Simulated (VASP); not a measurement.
# Na2P3HO9 (P-1) in VASP: single point with PBE

Aim: the single point of Na2P3HO9 with PBE.

Everything below comes from runs of VASP 6.6.1. Logs are shortened: lines on timing, memory, paths and dates and some standing lists are left out, and cuts for length are marked.

## 1. Starting point

The typed cell holds 30 atoms: a = 7.129 Å, b = 7.788 Å, c = 7.809 Å, α = 81.94°, β = 63.31°, γ = 76.59°.

## 2. Single point, PBE

INCAR reads:

```
SYSTEM = Na2P3HO9
  PREC = Accurate
  ENCUT = 520
  EDIFF = 1E-6
  ISMEAR = -1
  SIGMA = 0.02
  LREAL = Auto
  LASPH = .True.
  NELM = 100
  ALGO = Fast
  ISIF = 2
  LWAVE = .False.
  LCHARG = .False.
  GGA = PE
  NBANDS = 105
```

KPOINTS reads:

```
regular mesh
0
Gamma
  3 3 3
  0 0 0
```

POSCAR reads:

```
Na2P3HO9
1.0
    7.1290000000      0.0000000000      0.0000000000
    1.8061749026      7.5756634179      0.0000000000
    3.5075144062      0.2893340955      6.9709475304
Na H P O
4 2 6 18
Direct
    0.4845849236      0.8560262101      0.3523713007
    0.5154150764      0.1439737899      0.6476286993
    0.9915747787      0.8396323094      0.3476097817
    0.0084252213      0.1603676906      0.6523902183
    0.5451787634      0.2286061111      0.9916277679
    0.4548212366      0.7713938889      0.0083722321
    0.8171369812      0.4564551136      0.3762931564
    0.1828630188      0.5435448864      0.6237068436
    0.7821121665      0.2095191554      0.1561604889
    0.2178878335      0.7904808446      0.8438395111
    0.1899712637      0.2091617574      0.1564446541
    0.8100287363      0.7908382426      0.8435553459
    0.2776619954      0.5967420881      0.7623908251
    0.7223380046      0.4032579119      0.2376091749
    0.0437170305      0.1691316021      0.0636511730
    0.9562829695      0.8308683979      0.9363488270
    0.0772644021      0.4029456151      0.2358873215
    0.9227355979      0.5970543849      0.7641126785
    0.7627080533      0.3360626878      0.5511108945
    0.2372919467      0.6639373122      0.4488891055
    0.2344439556      0.3477885001      0.6152767067
    0.7655560444      0.6522114999      0.3847232933
    0.7349212826      0.2276538765      0.9837967739
    0.2650787174      0.7723461235      0.0162032261
    0.6982588153      0.0730100638      0.3117968049
    0.3017411847      0.9269899362      0.6882031951
    0.3986827291      0.2264270137      0.9774807827
    0.6013172709      0.7735729863      0.0225192173
    0.2008141395      0.0744300428      0.3095721884
    0.7991858605      0.9255699572      0.6904278116
```

Potentials or basis: VASP PAW PBE potentials, release 64 (Na_pv, H, P, O).

On the command line:

```console
$ cat potpaw_PBE.64/Na_pv/POTCAR potpaw_PBE.64/H/POTCAR potpaw_PBE.64/P/POTCAR potpaw_PBE.64/O/POTCAR > POTCAR
$ mpirun -np 1 vasp_std > vasp.out
```

OUTCAR:

```text
SYSTEM = Na2P3HO9
   PREC = Accurate
   ENCUT = 520
   EDIFF = 1E-6
   ISMEAR = -1
   LREAL = Auto
   LASPH = .True.
   NELM = 100
   ISIF = 2
   GGA = PE

 ion  position               nearest neighbor table
   1  0.485  0.856  0.352-  22 2.34  20 2.37
   2  0.515  0.144  0.648-  21 2.34  19 2.37
   3  0.992  0.840  0.348-  22 2.32  20 2.32
   4  0.008  0.160  0.652-  21 2.32  19 2.32
   5  0.545  0.229  0.992-  27 1.10  23 1.32
   6  0.455  0.771  0.008-  28 1.10  24 1.32
   7  0.817  0.456  0.376-  22 1.49  19 1.49  14 1.65  17 1.66  11 2.86   9 2.87
   8  0.183  0.544  0.624-  21 1.49  20 1.49  13 1.65  18 1.66  12 2.86  10 2.87
   9  0.782  0.210  0.156-  25 1.50  23 1.51  14 1.61  15 1.64   7 2.87  11 2.91
  10  0.218  0.790  0.844-  26 1.50  24 1.51  13 1.61  16 1.64   8 2.87  12 2.91
  11  0.190  0.209  0.156-  29 1.49  27 1.54  17 1.60  15 1.61   7 2.86   9 2.91
  12  0.810  0.791  0.844-  30 1.49  28 1.54  18 1.60  16 1.61   8 2.86  10 2.91
  13  0.278  0.597  0.762-  10 1.61   8 1.65
  14  0.722  0.403  0.238-   9 1.61   7 1.65
  15  0.044  0.169  0.064-  11 1.61   9 1.64
  16  0.956  0.831  0.936-  12 1.61  10 1.64
  17  0.077  0.403  0.236-  11 1.60   7 1.66
  18  0.923  0.597  0.764-  12 1.60   8 1.66
  19  0.763  0.336  0.551-   7 1.49   4 2.32   2 2.37
  20  0.237  0.664  0.449-   8 1.49   3 2.32   1 2.37
  21  0.234  0.348  0.615-   8 1.49   4 2.32   2 2.34
  22  0.766  0.652  0.385-   7 1.49   3 2.32   1 2.34
  23  0.735  0.228  0.984-   5 1.32   9 1.51
  24  0.265  0.772  0.016-   6 1.32  10 1.51
  25  0.698  0.073  0.312-   9 1.50
  26  0.302  0.927  0.688-  10 1.50
  27  0.399  0.226  0.977-   5 1.10  11 1.54
  28  0.601  0.774  0.023-   6 1.10  12 1.54
  29  0.201  0.074  0.310-  11 1.49
  30  0.799  0.926  0.690-  12 1.49

  LATTYP: Found a triclinic cell.
 ALAT       =    13.8004706115
 B/A-ratio  =     1.2275897629
 C/A-ratio  =     0.5165765865
 COS(alpha) =     0.0005392608
 COS(beta)  =     0.6481163536
 COS(gamma) =     0.7276216262

  Lattice vectors:

 A1 = (  -8.9443106912,   7.8649975134,   6.9709475304)
 A2 = (  -0.0091357886,  15.4406609313,   6.9709475304)
 A3 = (  -7.1290000000,   0.0000000000,   0.0000000000)

Analysis of symmetry for initial positions (statically):
=====================================================================
 Subroutine PRICEL returns:
 Original cell was already a primitive cell.

 Routine SETGRP: Setting up the symmetry group for a
 triclinic supercell.

 Subroutine GETGRP returns: Found  2 space group operations
 (whereof  2 operations were pure point group operations)
 out of a pool of  2 trial point group operations.

The static configuration has the point symmetry S_2 .

Analysis of symmetry for dynamics (positions and initial velocities):
=====================================================================
 Subroutine PRICEL returns:
 Original cell was already a primitive cell.

 Routine SETGRP: Setting up the symmetry group for a
 triclinic supercell.

 Subroutine GETGRP returns: Found  2 space group operations
 (whereof  2 operations were pure point group operations)
 out of a pool of  2 trial point group operations.

The dynamic configuration has the point symmetry S_2 .

 Subroutine INISYM returns: Found  2 space group operations
 (whereof  2 operations are pure point group operations),
 and found     1 'primitive' translations

----------------------------------------------------------------------------------------

                                     Primitive cell

  volume of cell :     376.4793

  direct lattice vectors                    reciprocal lattice vectors
     7.129000000  0.000000000  0.000000000     0.140272128 -0.033443407 -0.069191482
     1.806174903  7.575663418  0.000000000     0.000000000  0.132001641 -0.005478821
     3.507514406  0.289334095  6.970947530     0.000000000  0.000000000  0.143452521

  length of vectors
     7.129000000  7.788000000  7.809000000     0.159944342  0.132115293  0.143452521

  position of ions in fractional coordinates (direct lattice)
     0.484584924  0.856026210  0.352371301
     0.515415076  0.143973790  0.647628699
     0.991574779  0.839632309  0.347609782
     0.008425221  0.160367691  0.652390218
     0.545178763  0.228606111  0.991627768
     0.454821237  0.771393889  0.008372232
[... 22 lines left out ...]
     0.200814139  0.074430043  0.309572188
     0.799185861  0.925569957  0.690427812

  ion indices of the primitive-cell ions
   primitive index   ion index
                 1           1
                 2           2
                 3           3
                 4           4
                 5           5
                 6           6
[... 22 lines left out ...]
                29          29
                30          30

----------------------------------------------------------------------------------------

 KPOINTS: regular mesh

Automatic generation of k-mesh.
 Grid dimensions read from file:
 generate k-points for:    3    3    3

 Generating k-lattice:

  Cartesian coordinates                     Fractional coordinates (reciprocal lattice)
     0.046757376 -0.011147802 -0.023063827     0.333333333  0.000000000  0.000000000
     0.000000000  0.044000547 -0.001826274     0.000000000  0.333333333  0.000000000
     0.000000000  0.000000000  0.047817507     0.000000000  0.000000000  0.333333333

  Length of vectors
     0.053314781  0.044038431  0.047817507

  Shift w.r.t. Gamma in fractional coordinates (k-lattice)
     0.000000000  0.000000000  0.000000000

 Subroutine IBZKPT returns following result:
 ===========================================

 Found     14 irreducible k-points:

 Following reciprocal coordinates:
            Coordinates               Weight
  0.000000  0.000000  0.000000      1.000000
  0.333333  0.000000 -0.000000      2.000000
  0.000000  0.333333  0.000000      2.000000
  0.333333  0.333333 -0.000000      2.000000
 -0.333333  0.333333  0.000000      2.000000
  0.000000  0.000000  0.333333      2.000000
  0.333333  0.000000  0.333333      2.000000
 -0.333333  0.000000  0.333333      2.000000
  0.000000  0.333333  0.333333      2.000000
  0.333333  0.333333  0.333333      2.000000
 -0.333333  0.333333  0.333333      2.000000
  0.000000 -0.333333  0.333333      2.000000
  0.333333 -0.333333  0.333333      2.000000
 -0.333333 -0.333333  0.333333      2.000000
   k-points           NKPTS =     14   k-points in BZ     NKDIM =     14   number of bands    NBANDS=    105
   number of dos      NEDOS =    301   number of ions     NIONS =     30
   total plane-waves  NPLWV = 194400
   dimension x,y,z NGX =    54 NGY =   60 NGZ =   60
   dimension x,y,z NGXF=   108 NGYF=  120 NGZF=  120
   ions per type =               4   2   6  18
   NGX,Y,Z   is equivalent  to a cutoff of  12.59, 12.81, 12.77 a.u.
   NGXF,Y,Z  is equivalent  to a cutoff of  25.19, 25.62, 25.55 a.u.
 SYSTEM =  Na2P3HO9
   PREC   = accura    normal or accurate (medium, high low for compatibility)
   ISTART =      0    job   : 0-new  1-cont  2-samecut
   ICHARG =      2    charge: 1-file 2-atom 10-const
   ISPIN  =      1    spin polarized calculation?
   LNONCOLLINEAR =      F non collinear calculations
   LSORBIT =      F    spin-orbit coupling
   LASPH  =      T    aspherical Exc in radial PAW
   ENCUT  =  520.0 eV  38.22 Ry    6.18 a.u.  13.26 14.48 14.52*2*pi/ulx,y,z
   NELM   =    100;   NELMIN=  2; NELMDL= -5     # of ELM steps
   EDIFF  = 0.1E-05   stopping-criterion for ELM
   LREAL  =      T    real-space projection
   EDIFFG = 0.1E-04   stopping-criterion for IOM
   NSW    =      0    number of steps for IOM
   IBRION =     -1    ionic relax: 0-MD 1-quasi-New 2-CG
   NFREE  =      0    steps in history (QN), initial steepest desc. (CG)
   ISIF   =      2    stress and relaxation
   ISYM   =      2    0-nonsym 1-usesym 2-fastsym
   POTIM  = 0.5000    time-step for ionic-motion
   TEBEG  =    0.0;   TEEND  =   0.0 temperature during run
   PSTRESS=    0.0 pullay stress
   NELECT =     168.0000    total number of electrons
   NUPDOWN=      -1.0000    fix difference up-down
   EMIN   =  10.00;   EMAX   =-10.00  energy-range for DOS
   EFERMI =   0.00;   METHOD = LEGACY
   ISMEAR =    -1;   SIGMA  =   0.02  broadening in eV -4-tet -1-fermi 0-gaus
   EFERMI_NEDOS =   21; number of points for ismear=-14 and -15
   IALGO  =     68    algorithm
   IMIX   =      4    mixing-type and parameters
     AMIX     =   0.40;   BMIX     =  1.00
     AMIX_MAG =   1.60;   BMIX_MAG =  1.00
  volume/ion in A,a.u.               =      12.55        84.69
  Fermi-wavevector in a.u.,A,eV,Ry     =   1.251020  2.364085 21.293809  1.565051
  Thomas-Fermi vector in A             =   2.384987
   LORBIT       =      0    0 simple, 1 ext, 2 COOP (PROOUT), +10 PAW based schemes
   GGA     = PE    functional components
   LHFCALC =     F    Hartree Fock is set to
   AEXX    =    0.0000 exact exchange contribution
   IVDW    =     0    specifies the selected vdW correction
   LEPSILON=     F    determine dielectric tensor
   LRPA    =     F    only Hartree local field effects (RPA)
 non-spin polarized calculation
 RMM-DIIS sequential band-by-band and
  energy-cutoff  :      520.00
  volume of cell :      376.48
 maximum number of plane-waves:     10157
 NGX is ok and might be reduce to    54
   NGX = 27   NGY = 29   NGZ = 29

 number of electron     167.9999991 magnetization

 Free energy of the ion-electron system (eV)
  ---------------------------------------------------
  ext. energy  EPLUGINS =         0.00000000
  ---------------------------------------------------
  free energy    TOTEN  =      -196.20455453 eV

  energy without entropy =     -196.20455453  energy(sigma->0) =     -196.20455453

 E-fermi :   0.7681     XC(G=0):  -8.9407

 val. band max:        0.1975956076   @ k =  -0.3333   0.3333   0.0000
 cond. band min:       5.5039442646   @ k =   0.0000   0.0000   0.0000
 fundamental gap:      5.3063486570
 Fermi energy:         0.7680713169

 k-point     1 :       0.0000    0.0000    0.0000
  band No.  band energies     occupation
      1     -21.5309      2.00000
      2     -21.4616      2.00000
      3     -20.0448      2.00000
      4     -20.0253      2.00000
      5     -19.9841      2.00000
      6     -19.8987      2.00000
[... 1375 lines left out ...]
     95       8.7067      0.00000
     96       9.1644      0.00000
 [bands above 96 left out]

------------------------ aborting loop because EDIFF is reached ----------------------------------------

  FORCE on cell =-STRESS in cart. coord.  units (eV):
  Direction    XX          YY          ZZ          XY          YZ          ZX
  --------------------------------------------------------------------------------------
  -------------------------------------------------------------------------------------
  Total        2.9417349      2.6483435      2.4569977     -0.2229083      0.1333836      0.2971956
  in kB       12.5190974     11.2705159     10.4562083     -0.9486276      0.5676385      1.2647708
  external PRESSURE =      11.4152739 kB  Pullay stress =       0.0000000 kB

 VOLUME and BASIS-vectors are now :
 -----------------------------------------------------------------------------
  energy-cutoff  :      520.00
  volume of cell :      376.48
      direct lattice vectors                 reciprocal lattice vectors
     7.129000000  0.000000000  0.000000000     0.140272128 -0.033443407 -0.069191482
     1.806174903  7.575663418  0.000000000     0.000000000  0.132001641 -0.005478821
     3.507514406  0.289334095  6.970947530     0.000000000  0.000000000  0.143452521

 POSITION                                       TOTAL-FORCE (eV/Angst)
 -----------------------------------------------------------------------------------
      6.23669      6.58692      2.45636         0.000325      0.005302     -0.003521
      6.20600      1.27808      4.51459        -0.000325     -0.005302      0.003521
      9.80471      6.46135      2.42317         0.000933      0.001849     -0.001468
      2.63798      1.40365      4.54778        -0.000933     -0.001849      0.001468
      7.77763      2.01875      6.91259         0.081561      0.008460     -0.043913
      4.66506      5.84624      0.05836        -0.081561     -0.008460      0.043913
[... 22 lines left out ...]
      2.65187      0.65343      2.15801        -0.015504      0.035192     -0.036789
      9.79082      7.21157      4.81294         0.015504     -0.035192      0.036789
 -----------------------------------------------------------------------------------
    total drift:                                0.000000      0.000000      0.000000

  FREE ENERGIE OF THE ION-ELECTRON SYSTEM (eV)
  ---------------------------------------------------
  free  energy   TOTEN  =      -196.2045545322 eV

  energy  without entropy=     -196.2045545322  energy(sigma->0) =     -196.20455453
```

Wall time 11 min (1 thread of Intel Xeon 6975P-C (Granite Rapids), shared host); peak memory 0.66 GiB.

Results:

* Free energy: -196.2046 eV
* Pressure: 1.1 GPa
* Largest force: 0.129 eV/Å
* Band gap on the k mesh: 5.31 eV, indirect (least direct gap 5.34 eV)

Forces on the atoms (eV/Å):
```
Na   0.000  0.005 -0.004
Na   0.000 -0.005  0.004
Na   0.001  0.002 -0.001
Na  -0.001 -0.002  0.001
H    0.082  0.008 -0.044
H   -0.082 -0.008  0.044
P   -0.018  0.062  0.014
P    0.018 -0.062 -0.014
P   -0.025 -0.008 -0.048
P    0.025  0.008  0.048
P    0.010 -0.020 -0.069
P   -0.010  0.020  0.069
O   -0.071  0.055 -0.015
O    0.071 -0.055  0.015
O    0.003  0.049  0.079
O   -0.003 -0.049 -0.079
O   -0.059 -0.050  0.011
O    0.059  0.050 -0.011
O    0.003  0.029 -0.057
O   -0.003 -0.029  0.057
O   -0.003  0.078  0.010
O    0.003 -0.078 -0.010
O    0.010 -0.005  0.065
O   -0.010  0.005 -0.065
O    0.014  0.034 -0.039
O   -0.014 -0.034  0.039
O   -0.081 -0.008  0.100
O    0.081  0.008 -0.100
O   -0.016  0.035 -0.037
O    0.016 -0.035  0.037
```

Levels at points of the mesh, in eV from the valence-band top:
```
           k point  band 82  band 83  band 84  band 85  band 86  band 87
(0.00, 0.00, 0.00)    -0.27    -0.08    -0.04     5.31     7.19     7.32
```

Caveat: an odd mesh through Γ misses points on the zone boundary, where band edges often lie.
